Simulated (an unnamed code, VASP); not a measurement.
## Ag3Pd13 (Ag0.2Pd0.8, face-centered cubic solid solution): VASP beside the unnamed code

Wanted: the spread between two codes on one cell, functional and k mesh. The cell is invented: As first built, before any earlier steps moved the atoms or strained the cell (in the runner's words): 2x2x2 conventional cells of the Pd type (32 atoms: 26 Pd, 6 Ag); Pd/Ag share their sites, the best of 600 random draws by like-pair counts in two shells; start lattice by linear mixing of the end members' cells; atoms moved at random by 0.02 A. It may not be a known or stable phase. Of the first pair: The structure shown is the start of the unnamed-code relaxation below; VASP solves that cell, so the two are compared at the walk's first step.

Main program and level: unnamed code; plane waves, with VASP 6.6.1 beside it; PBE with D3(BJ).

### 1. Starting point

The cell holds 32 atoms: 26 Pd and 6 Ag. Cell: a = 7.990 Å, b = 7.934 Å, c = 7.939 Å, α = 90.0°, β = 90.0°, γ = 90.0°. It derives from Pd (Pd type, space group 225), repeated 2×2×2. As first built, before any earlier steps moved the atoms or strained the cell (in the runner's words): 2x2x2 conventional cells of the Pd type (32 atoms: 26 Pd, 6 Ag); Pd/Ag share their sites, the best of 600 random draws by like-pair counts in two shells; start lattice by linear mixing of the end members' cells; atoms moved at random by 0.02 A.

### 2. The unnamed code: relaxation, PBE with D3(BJ)

The unnamed code runs on its default PAW (the set named soft_2) files.

The two programs are compared at the cell with which this relaxation starts, whose forces are those of its first step.

Input file input.yaml:

```yaml
crystal:
  lattice:
    - [7.99006, -0.00191, 0.00131]
    - [-0.00191, 7.93397, -0.00325]
    - [0.00131, -0.00325, 7.93876]
  atoms:
    - { symbol: Pd, position: [0.99903, 0.9963, 0.9991] }
    - { symbol: Pd, position: [0.24945, 0.99493, 0.2514] }
    - { symbol: Pd, position: [0.99744, 0.99749, 0.50228] }
    - { symbol: Pd, position: [0.99797, 0.24935, 0.75054] }
    - { symbol: Pd, position: [0.24909, 0.99836, 0.74914] }
    - { symbol: Pd, position: [0.99692, 0.50243, 0.9973] }
    - { symbol: Pd, position: [0.99669, 0.75031, 0.24902] }
    - { symbol: Pd, position: [0.2495, 0.74907, 0.99911] }
    - { symbol: Pd, position: [0.99438, 0.50207, 0.50441] }
    - { symbol: Pd, position: [0.9985, 0.7498, 0.75185] }
    - { symbol: Pd, position: [0.25018, 0.50045, 0.75205] }
    - { symbol: Pd, position: [0.50575, 0.24996, 0.25273] }
    - { symbol: Pd, position: [0.75081, 0.99811, 0.25172] }
    - { symbol: Pd, position: [0.75066, 0.25019, 0.9995] }
    - { symbol: Pd, position: [0.50265, 0.99948, 0.50035] }
    - { symbol: Pd, position: [0.50162, 0.25101, 0.74842] }
    - { symbol: Pd, position: [0.75099, 0.00011, 0.74933] }
    - { symbol: Pd, position: [0.75066, 0.24913, 0.50133] }
    - { symbol: Pd, position: [0.50328, 0.50017, 0.99953] }
    - { symbol: Pd, position: [0.50359, 0.74869, 0.25103] }
    - { symbol: Pd, position: [0.74966, 0.5011, 0.25005] }
    - { symbol: Pd, position: [0.74991, 0.7495, 0.99999] }
    - { symbol: Pd, position: [0.50488, 0.4992, 0.50153] }
    - { symbol: Pd, position: [0.50179, 0.74769, 0.75037] }
    - { symbol: Pd, position: [0.74973, 0.49885, 0.7513] }
    - { symbol: Pd, position: [0.74976, 0.74985, 0.50088] }
    - { symbol: Ag, position: [0.99789, 0.24907, 0.25038] }
    - { symbol: Ag, position: [0.25023, 0.24921, 0.99986] }
    - { symbol: Ag, position: [0.25007, 0.24944, 0.50113] }
    - { symbol: Ag, position: [0.25049, 0.5014, 0.24971] }
    - { symbol: Ag, position: [0.25018, 0.74871, 0.50139] }
    - { symbol: Ag, position: [0.5007, 0.99911, 0.00044] }
kpoints:
  mp_grid: { grid: [3, 3, 3] }
hamiltonian:
  xc: pbe
  dispersion: d3bj
scf:
  occupations: { method: methfessel_paxton, width: 0.15 }
output:
  forces: true
  stress: true
relax:
  f_tol: 0.02
  max_steps: 25
  cell: { stress_tol: 0.1 }
```

Command:

```console
$ dft run input.yaml --threads 4 --pin off --max-ram 15360MiB --backend cpu --events-out ev --progress --plain --runs-dir out
```

Numbers of over 12 decimals in the logs are rounded to 6 here.

The program printed:

```text
The last accepted step is kept in <dir> (removed where the run ends without a failure and the disk answers)
Engine: dft, aarch64-unknown-linux-gnu
Pseudopotentials: kind: paw
Pseudopotential: Pd, paw, valence charge 18, recommended cutoff 420 eV (normal), Pd.paw
Pseudopotential: Ag, paw, valence charge 19, recommended cutoff 420 eV (normal), Ag.paw
Functional definition: PBE
  parameter kappa = 0.804
  parameter beta = 0.066725
  exchange = pbe_x(kappa = kappa, mu = beta*pi^2/3)
  correlation = pbe_c(beta = beta)
Crystal: 32 atoms, lattice volume = 503.261 Å³
Basis set: ecut = 420 eV, 9807 PW (Γ), exchange–correlation on 108×108×108 points (8 copies of the dense FFT grid, shifted against one another)
Bands: 350, of which v1, the nominal top of the filled ones, is band 291 counted from 1 (290 counted from 0)
Symmetry: 1 space group operations
Space group: P1 (ITA 1), of the structure as read, at distance tolerance 8.0e-5 Å
k-points: 14 of 27 (time reversal used)
Non-local potential: Pd, projectors of the file, l = 0: 2, l = 1: 2, l = 2: 2, l = 3: 1
Non-local potential: Ag, projectors of the file, l = 0: 3, l = 1: 2, l = 2: 2, l = 3: 1
PAW form: soft (Blöchl's): semilocal exchange-correlation on the pseudo side does not see the compensation charge
PAW one-centre angular grid: Pd, 590 points (default); XC on 64 Gauss nodes
PAW one-centre angular grid: Ag, 590 points (default); XC on 64 Gauss nodes
Initial density: superposition of atomic densities (neutral atoms: chi_scale 0, normalization atom), corrected by the library's trained network
Initial wavefunctions: pseudopotential atomic-orbital guess
Functional: x = pbe(κ = 0.804, μ = 0.219515), c = pbe(β = 0.066725)
SCF iter   1: F=—  HF=-226858.045755 eV  |F-HF|=—  |Δ(HF+E_count)|=         —  Δρ=1.01e-2  dr2=8.72e-1  ethr=1.77e-3  ⟨swp⟩=5.0  Hψ=16926  notcnv=0  defer=315
preconditioner: auto → Kerker (q_TF=auto, 2.795 Å⁻¹)  [metal: Δε(μ)=0.003 eV  Ē_g=8.791 eV  σ=0.150 eV  W_gap=0.02  n_scr=178 (ndim 8)  ℏωp=29.9 eV  f_vac=0.000  D(μ)=60.56/eV (n_scr^D=862)]
SCF iter   2: F=—  HF=-226858.010284 eV  |F-HF|=—  |Δ(HF+E_count)|=   3.55e-2  S|Δr|=    0.00e0  Δρ=4.42e-3  dr2=2.69e-1  ethr=1.50e-4  ⟨swp⟩=1.0  Hψ=5642  notcnv=0  defer=314
SCF iter   3: F=—  HF=-226857.996277 eV  |F-HF|=—  |Δ(HF+E_count)|=   1.40e-2  S|Δr|=    0.00e0  Δρ=9.16e-4  dr2=3.04e-2  ethr=4.62e-5  ⟨swp⟩=1.1  Hψ=4302  notcnv=0  defer=314
SCF iter   4: F=—  HF=-226857.993549 eV  |F-HF|=—  |Δ(HF+E_count)|=   2.73e-3  S|Δr|=    0.00e0  Δρ=3.28e-4  dr2=2.38e-3  ethr=5.22e-6  ⟨swp⟩=1.2  Hψ=4334  notcnv=0  defer=314
SCF iter   5: F=—  HF=-226857.993225 eV  |F-HF|=—  |Δ(HF+E_count)|=   3.25e-4  S|Δr|=    0.00e0  Δρ=1.20e-4  dr2=2.12e-4  ethr=4.08e-7  ⟨swp⟩=1.8  Hψ=4844  notcnv=0  defer=314
SCF iter   6: F=—  HF=-226857.993220 eV  |F-HF|=—  |Δ(HF+E_count)|=   4.16e-6  S|Δr|=    0.00e0  Δρ=4.52e-5  dr2=1.80e-5  ethr=3.65e-8  ⟨swp⟩=2.0  Hψ=6139  notcnv=0  defer=314
SCF iter   7: F=—  HF=-226857.994496 eV  |F-HF|=—  |Δ(HF+E_count)|=   1.28e-3  S|Δr|=    0.00e0  Δρ=1.67e-5  dr2=3.42e-6  ethr=3.10e-9  ⟨swp⟩=2.0  Hψ=6171  notcnv=0  defer=314
SCF iter   8: F=—  HF=-226857.994496 eV  |F-HF|=—  |Δ(HF+E_count)|=   2.86e-7  S|Δr|=    0.00e0  Δρ=4.35e-6  dr2=1.72e-7  ethr=5.88e-10  ⟨swp⟩=1.4  Hψ=4377  notcnv=0  defer=314
SCF iter   9: F=-226857.994496 eV  HF=-226857.994496 eV  |F-HF|=1.56e-8  |Δ(HF+E_count)|=   2.43e-8  S|Δr|=    0.00e0  Δρ=1.64e-6  dr2=2.03e-8  ethr=1.72e-11  ⟨swp⟩=3.0  Hψ=13137  notcnv=0
SCF 1 converged in 9 iterations: F = -226857.994496 eV  dr2 = 2.03e-8
  greatest PAW one-centre occupation: 1.000 electrons in one spin orbital (limit 2), on the Ag atom at site 31 (counted from 0), in its partial waves of l = 0
relax step   1: F+E_penalty+E_count = -226857.99449594 eV  Δ(F+E_penalty+E_count) = +0.000e0 eV  max|allowed force component| = 1.391e-2 eV/Å  Δτ_max = 0.0000 Å  P = -6.665 GPa  Ω = 503.261 Å³  (9 SCF iters, dr2 threshold 1.00e-7 eV, accepted)
[...]
relax step   4: F+E_penalty+E_count = -226858.46441979 eV  Δ(F+E_penalty+E_count) = -8.181e-3 eV  max|allowed force component| = 2.253e-3 eV/Å  Δτ_max = 0.0020 Å  P = -0.025 GPa  Ω = 482.195 Å³  energy of the carried Pulay correction = +8.847e-3 eV  (5 SCF iters, dr2 threshold 2.03e-6 eV, accepted)
[...]
relax step   5: F+E_penalty+E_count = -226858.45394822 eV  Δ(F+E_penalty+E_count) = +1.047e-2 eV  max|allowed force component| = 2.164e-3 eV/Å  Δτ_max = 0.0000 Å  P = +0.001 GPa  Ω = 482.195 Å³  stress off target by 4.50e-3 GPa  SCF on the basis re-selected at this cell (its energy is not comparable with the rows above)  (6 SCF iters)
basis re-selected at this cell: Δ(F+E_penalty+E_count) = +1.047e-2 eV, ΔP = +0.026 GPa vs the last step (what re-selecting the basis moved, of the pressure what is left beyond the Pulay correction that the steps carried, after the strain that the cell walked since its last selection, with what the two solves' SCF thresholds leave and, on support functions, any second-order correction that the steps lacked; it is no m [...]
SCF converged after 6 iterations
Stability not checked: this state was not tested for a lower state beside it, because cold or Methfessel-Paxton smearing, or corrected tetrahedra, fill the levels in a way that the test cannot read (fill_not_monotonic; see scf.lower_state_search)
Free energy (F): -226858.453948 eV
Harris-Foulkes:  -226858.453948 eV  (|F-HF|=5.24e-10)
Internal energy: -226858.392822 eV  (E = F + TS)
E sigma→0 (E₀):  -226858.438667 eV
Entropy (-TS):   -0.061126 eV (-1.910 meV/atom)
Fermi energy:    19.251336 eV
Step filling:    the computed levels leave a gap of 0.0024 eV = 0.0 smearing widths at the electron count; against every level under it full and every level over it empty, smearing changes F+E_penalty+E_count by -23.972 meV and its σ→0 estimate by -8.690 meV
--- Per-component energies (eV) ---
  E_band       = -4856.563378
  E_kinetic    = 16540.503117
  E_local      = -58326.340195  (includes V_loc(G=0)·N_el)
  E_nonlocal   = 6128.406723
  E_hartree    = 24380.409219
  E_xc         = -5503.338788
  E_vxc        = -6923.524344  (∫ρ·V_xc dr)
  E_paw        = -120920.168408  (= ΣΔE_a)
  E_vpaw       = -11036.437673  (= ΣTr[D̂ρ^β])
  E_aug_tail   = 0.007366  (compensation charges beyond the density's cutoff)
  E_ewald      = -89136.871456
  E_disp       = -21.000401  (pairwise vdW)
  E_smearing   = -0.061126  (= −TS)
  E_closure    = 0.000000  (closes the sum)
  Σ components = -226858.453948   (vs F -226858.453948, Δ=0.00e0)
--- Forces (eV/Å), atoms counted from 1 ---
  atom   1  Pd    -0.00078701    -0.00080272    -0.00009506
  atom   2  Pd     0.00006104    -0.00183950     0.00025025
  atom   3  Pd    -0.00136776    -0.00049523     0.00051410
  atom   4  Pd    -0.00005673     0.00005140     0.00041869
  atom   5  Pd     0.00009601    -0.00069213    -0.00046637
  atom   6  Pd    -0.00180608     0.00092272    -0.00118085
  atom   7  Pd    -0.00009950     0.00106008    -0.00044028
  atom   8  Pd    -0.00003746     0.00056282    -0.00080760
  atom   9  Pd    -0.00193635     0.00083938     0.00098303
  atom  10  Pd    -0.00038785     0.00023949     0.00031783
  atom  11  Pd    -0.00015804     0.00015854     0.00072582
  atom  12  Pd     0.00216430    -0.00029436     0.00015748
  atom  13  Pd    -0.00023178    -0.00029317    -0.00007600
  atom  14  Pd    -0.00002243     0.00044333     0.00006073
  atom  15  Pd     0.00044333     0.00048627     0.00052734
  atom  16  Pd     0.00052591    -0.00007459    -0.00083834
  atom  17  Pd     0.00018577    -0.00040235     0.00012000
  atom  18  Pd    -0.00047623     0.00009392    -0.00018346
  atom  19  Pd     0.00078035     0.00075389    -0.00044831
  atom  20  Pd     0.00068818     0.00032515    -0.00020845
  atom  21  Pd    -0.00052301    -0.00045178     0.00017109
  atom  22  Pd    -0.00000453     0.00018015    -0.00034059
  atom  23  Pd     0.00175395     0.00031466     0.00067816
  atom  24  Pd     0.00090324     0.00013798     0.00065742
  atom  25  Pd    -0.00021629     0.00000606     0.00008270
  atom  26  Pd    -0.00041601     0.00012550     0.00019152
  atom  27  Ag    -0.00182653    -0.00124090    -0.00018149
  atom  28  Ag    -0.00032025     0.00029957    -0.00139470
  atom  29  Ag     0.00122484    -0.00106593     0.00169045
  atom  30  Ag     0.00111356     0.00120235     0.00006989
  atom  31  Ag    -0.00040566     0.00109123    -0.00021765
  atom  32  Ag     0.00113907    -0.00163881    -0.00073666
  max |Σ_I F_I| component: 3.02e-6 eV/Å
--- Stress (GPa, compression-positive) ---
        0.000252      -0.000003      -0.000514
       -0.000003      -0.001867       0.001648
       -0.000514       0.001648       0.004016
  P = ⅓ Tr σ = 0.0008 GPa (0.008 kbar)
--- Relaxed structure (4 steps of the walk, 3 accepted, 1 SCFs on fresh bases) ---
  F+E_penalty+E_count = -226858.45394822 eV   max|allowed force component| = 2.164e-3 eV/Å   (the final SCF, on the basis selected at the relaxed cell)
  cell:  # Å, volume = 482.1945 Å³
    - [7.874160, -0.0019824, 0.00163716]
    - [-0.00198116, 7.821587, -0.00342042]
    - [0.00163399, -0.00341926, 7.829307]
  atoms:
    - { symbol: Pd, position: [0.999324, 0.996798, 0.999261] }
    - { symbol: Pd, position: [0.249649, 0.995784, 0.251442] }
    - { symbol: Pd, position: [0.997954, 0.997748, 0.501996] }
    - { symbol: Pd, position: [0.998475, 0.249483, 0.750501] }
    - { symbol: Pd, position: [0.249220, 0.998674, 0.749320] }
    - { symbol: Pd, position: [0.997488, 0.501892, 0.997828] }
    - { symbol: Pd, position: [0.997136, 0.750097, 0.249264] }
    - { symbol: Pd, position: [0.249581, 0.749042, 0.999659] }
    - { symbol: Pd, position: [0.995073, 0.501651, 0.503766] }
    - { symbol: Pd, position: [0.999009, 0.749600, 0.751626] }
    - { symbol: Pd, position: [0.250177, 0.500139, 0.751681] }
    - { symbol: Pd, position: [0.504728, 0.249970, 0.252439] }
    - { symbol: Pd, position: [0.750656, 0.998441, 0.251558] }
    - { symbol: Pd, position: [0.750634, 0.249924, 0.999691] }
    - { symbol: Pd, position: [0.502116, 0.999427, 0.500316] }
    - { symbol: Pd, position: [0.501336, 0.250683, 0.748658] }
    - { symbol: Pd, position: [0.750908, 6.915500984652458e-5, 0.749508] }
    - { symbol: Pd, position: [0.750620, 0.249081, 0.501143] }
    - { symbol: Pd, position: [0.502708, 0.500071, 0.999611] }
    - { symbol: Pd, position: [0.503209, 0.748649, 0.250724] }
    - { symbol: Pd, position: [0.749683, 0.500669, 0.250070] }
    - { symbol: Pd, position: [0.750085, 0.749631, 0.999946] }
    - { symbol: Pd, position: [0.504170, 0.499272, 0.501418] }
    - { symbol: Pd, position: [0.501418, 0.748045, 0.750446] }
    - { symbol: Pd, position: [0.749749, 0.498906, 0.751252] }
    - { symbol: Pd, position: [0.749828, 0.749872, 0.500872] }
    - { symbol: Ag, position: [0.998337, 0.249161, 0.250388] }
    - { symbol: Ag, position: [0.250252, 0.249283, 1.000226] }
    - { symbol: Ag, position: [0.249917, 0.249630, 0.500858] }
    - { symbol: Ag, position: [0.250340, 0.500978, 0.250046] }
    - { symbol: Ag, position: [0.250221, 0.748617, 0.501142] }
    - { symbol: Ag, position: [0.500449, 0.999252, 0.000513246] }
```

It took 7.3 min on 4 threads of Arm Neoverse V2, shared host; peak memory 4.2 GiB.

The column dr2 measures how far the density is from self-consistency, as an energy; F and HF (Harris–Foulkes) agree once it is small.

### 3. VASP: single point, PBE with D3(BJ), start cell, pair 1

The same cell, functional, mesh and smearing now go to VASP, with its own data sets.

Lines of VASP's logs that name or quote its potential files are left out.

Input file INCAR:

```
SYSTEM = Ag3Pd13
PREC = Accurate
ENCUT = 400
EDIFF = 1E-06
NELM = 120
ISMEAR = 1
SIGMA = 0.15
LREAL = Auto
ALGO = Normal
GGA = PE
IVDW = 12
NBANDS = 192
LASPH = .TRUE.
LORBIT = 11
LWAVE = .FALSE.
LCHARG = .FALSE.
ISIF = 2
GGA_COMPAT = .FALSE.
KPAR = 4
```

Input file POSCAR:

```
Ag3Pd13
1.0
    7.9900600000     -0.0019100000      0.0013100000
   -0.0019100000      7.9339700000     -0.0032500000
    0.0013100000     -0.0032500000      7.9387600000
Pd Ag
26 6
Direct
    0.9990280573      0.9963051567      0.9991017823
    0.2494438081      0.9949361403      0.2514003158
    0.9974452285      0.9974877031      0.5022743075
    0.9979641011      0.2493512561      0.7505458105
    0.2490876773      0.9983539706      0.7491369364
    0.9969203202      0.5024275796      0.9973001985
    0.9966892447      0.7503069713      0.2490228744
    0.2495002407      0.7490731196      0.9991116550
    0.9943852959      0.5020738198      0.5044149332
    0.9984965306      0.7497949487      0.7518464852
    0.2501821856      0.5004458035      0.7520442374
    0.5057466843      0.2499615380      0.2527283665
    0.7508049538      0.9981071436      0.2517219684
    0.7506537507      0.2501877546      0.9995049295
    0.5026562445      0.9994852796      0.5003539403
    0.5016231405      0.2510080676      0.7484240171
    0.7509854235      0.0001096161      0.7493256586
    0.7506600816      0.2491266136      0.5013284564
    0.5032810678      0.5001669725      0.9995347188
    0.5035883518      0.7486892065      0.2510308334
    0.7496601465      0.5011040497      0.2500449105
    0.7499094570      0.7494964417      0.9999865825
    0.5048768659      0.4991945144      0.5015343698
    0.5017916161      0.7476959341      0.7503656320
    0.7497276110      0.4988516121      0.7513061391
    0.7497660914      0.7498465344      0.5008785765
    0.9978958516      0.2490707318      0.2503794341
    0.2502316841      0.2492103576      0.9998642269
    0.2500757109      0.2494345618      0.5011340642
    0.2504900528      0.5013996775      0.2497117191
    0.2501825028      0.7487055487      0.5013888257
    0.5006980843      0.9991161755      0.0004397681
```

Input file KPOINTS:

```
Automatic mesh
0
Gamma
3 3 3
0 0 0
```

PAW data sets: Pd and Ag (PBE family, release 64).

Command:

```console
$ mpirun -np 4 vasp_std
```

The program printed:

```text
[banner, memory and clock lines left out]
running    4 mpi-ranks, on    1 nodes
[...]
LDA part: xc-table for (Slater+PW92), standard interpolation
 POSCAR, INCAR and KPOINTS ok, starting setup
[...]
entering main loop
       N       E                     dE             d eps       ncg     rms          rms(c)
DAV:   1     0.203052640290E+04    0.20305E+04   -0.14160E+05  5376   0.136E+03
DAV:   2    -0.708615574952E+02   -0.21014E+04   -0.20064E+04  5608   0.343E+02
DAV:   3    -0.159299336718E+03   -0.88438E+02   -0.80702E+02  5840   0.680E+01
DAV:   4    -0.161023532248E+03   -0.17242E+01   -0.17088E+01  5624   0.921E+00
[...]
DAV:  21    -0.152459031524E+03    0.24591E-05   -0.11980E-05  4776   0.159E-02    0.105E-02
DAV:  22    -0.152459030311E+03    0.12132E-05   -0.30236E-06  3040   0.941E-03    0.329E-03
DAV:  23    -0.152459030447E+03   -0.13653E-06   -0.76068E-07  2744   0.430E-03
   1 F= -.17254047E+03 E0= -.17251734E+03  d E =-.693906E-01
```

OUTCAR, selected parts (step 3):

```text
 Edisp (eV)  -20.08144

  Total     -22.92970   -22.87497   -22.89964    -0.01319    -0.02368     0.01661
  in kB     -72.99882   -72.82457   -72.90311    -0.04201    -0.07539     0.05289
  external pressure =      -72.91 kB  Pullay stress =        0.00 kB

 POSITION                                       TOTAL-FORCE (eV/Angst)
 -----------------------------------------------------------------------------------
      7.98170      7.89950      7.92970        -0.005037     -0.001363     -0.008920
      1.99150      7.89250      1.99290         0.004036      0.007580     -0.000413
      7.96840      7.91050      3.98550        -0.003091     -0.001455      0.001760
      7.97430      1.97400      5.95890        -0.000143      0.005503     -0.002805
      1.98930      7.91800      5.94430        -0.006110      0.004977      0.004271
      7.96580      3.98110      7.91700        -0.000659     -0.000592     -0.003724
      7.96250      5.95020      1.97580        -0.005091     -0.003646     -0.000494
      1.99340      5.93940      7.92960        -0.002994     -0.000355      0.012208
      7.94490      3.97990      4.00410        -0.010330     -0.000516      0.003150
      7.97760      5.94450      5.96760         0.006648     -0.006371     -0.004279
      1.99900      3.96760      5.96900        -0.002124     -0.001091     -0.005068
      4.04080      1.98140      2.00620         0.002036      0.005042      0.001578
      5.99740      7.91670      1.99610        -0.004702      0.004120      0.005305
      5.99860      1.98030      7.93500         0.002584     -0.004123      0.000406
[...]
-----------------------------------------------------------------------------------
    total drift:                               -0.005645     -0.001410      0.003377

  FREE ENERGIE OF THE ION-ELECTRON SYSTEM (eV)
  ---------------------------------------------------
  free  energy   TOTEN  =      -172.5404663103 eV

  energy  without entropy=     -172.4710757199  energy(sigma->0) =     -172.51733611

[... 3 further parts left out ...]
[key lines of the parts left out:]
E-fermi :   8.6878
```

Dispersion corrections of this kind ignore metallic screening and tend to overbind metals.

### 4. Side by side

Known differences besides the potentials themselves: the data sets hold 582 valence electrons in the unnamed code (on its default PAW (the set named soft_2) files) and 326 in VASP; the cutoff is 420 eV in the unnamed code and 400 eV in VASP (PREC = Accurate, projectors in real space). Total energies have different zeros and are not compared.

The largest component of a force difference here is 5 meV/Å.

### 5. The unnamed code: relaxation, PBE with D3(BJ)

This run makes the geometry at which the two programs are then compared. The cell compared in this pair holds 482.19 Å³, against 503.26 Å³ for the pair before.

The structure compared here is the end of the unnamed-code relaxation.

This is the run of step 2 again, met here at its other cell.

[end of part 1 of 2]

[Lines on the potential files, build, host, timing and source positions are cut from VASP's logs without a mark.]

[Logs are printed without paths, hosts, clocks, repeated set-up lines and the standing remarks that a program may print on its own settings, such as how far it seeks lower states.]

[Hosts, paths, dates, database ids (printed as entryN), source tags and the programs' standing remarks are cut or masked in the printed files.]

[VASP runs that did not converge can be left out without a line of their own.]
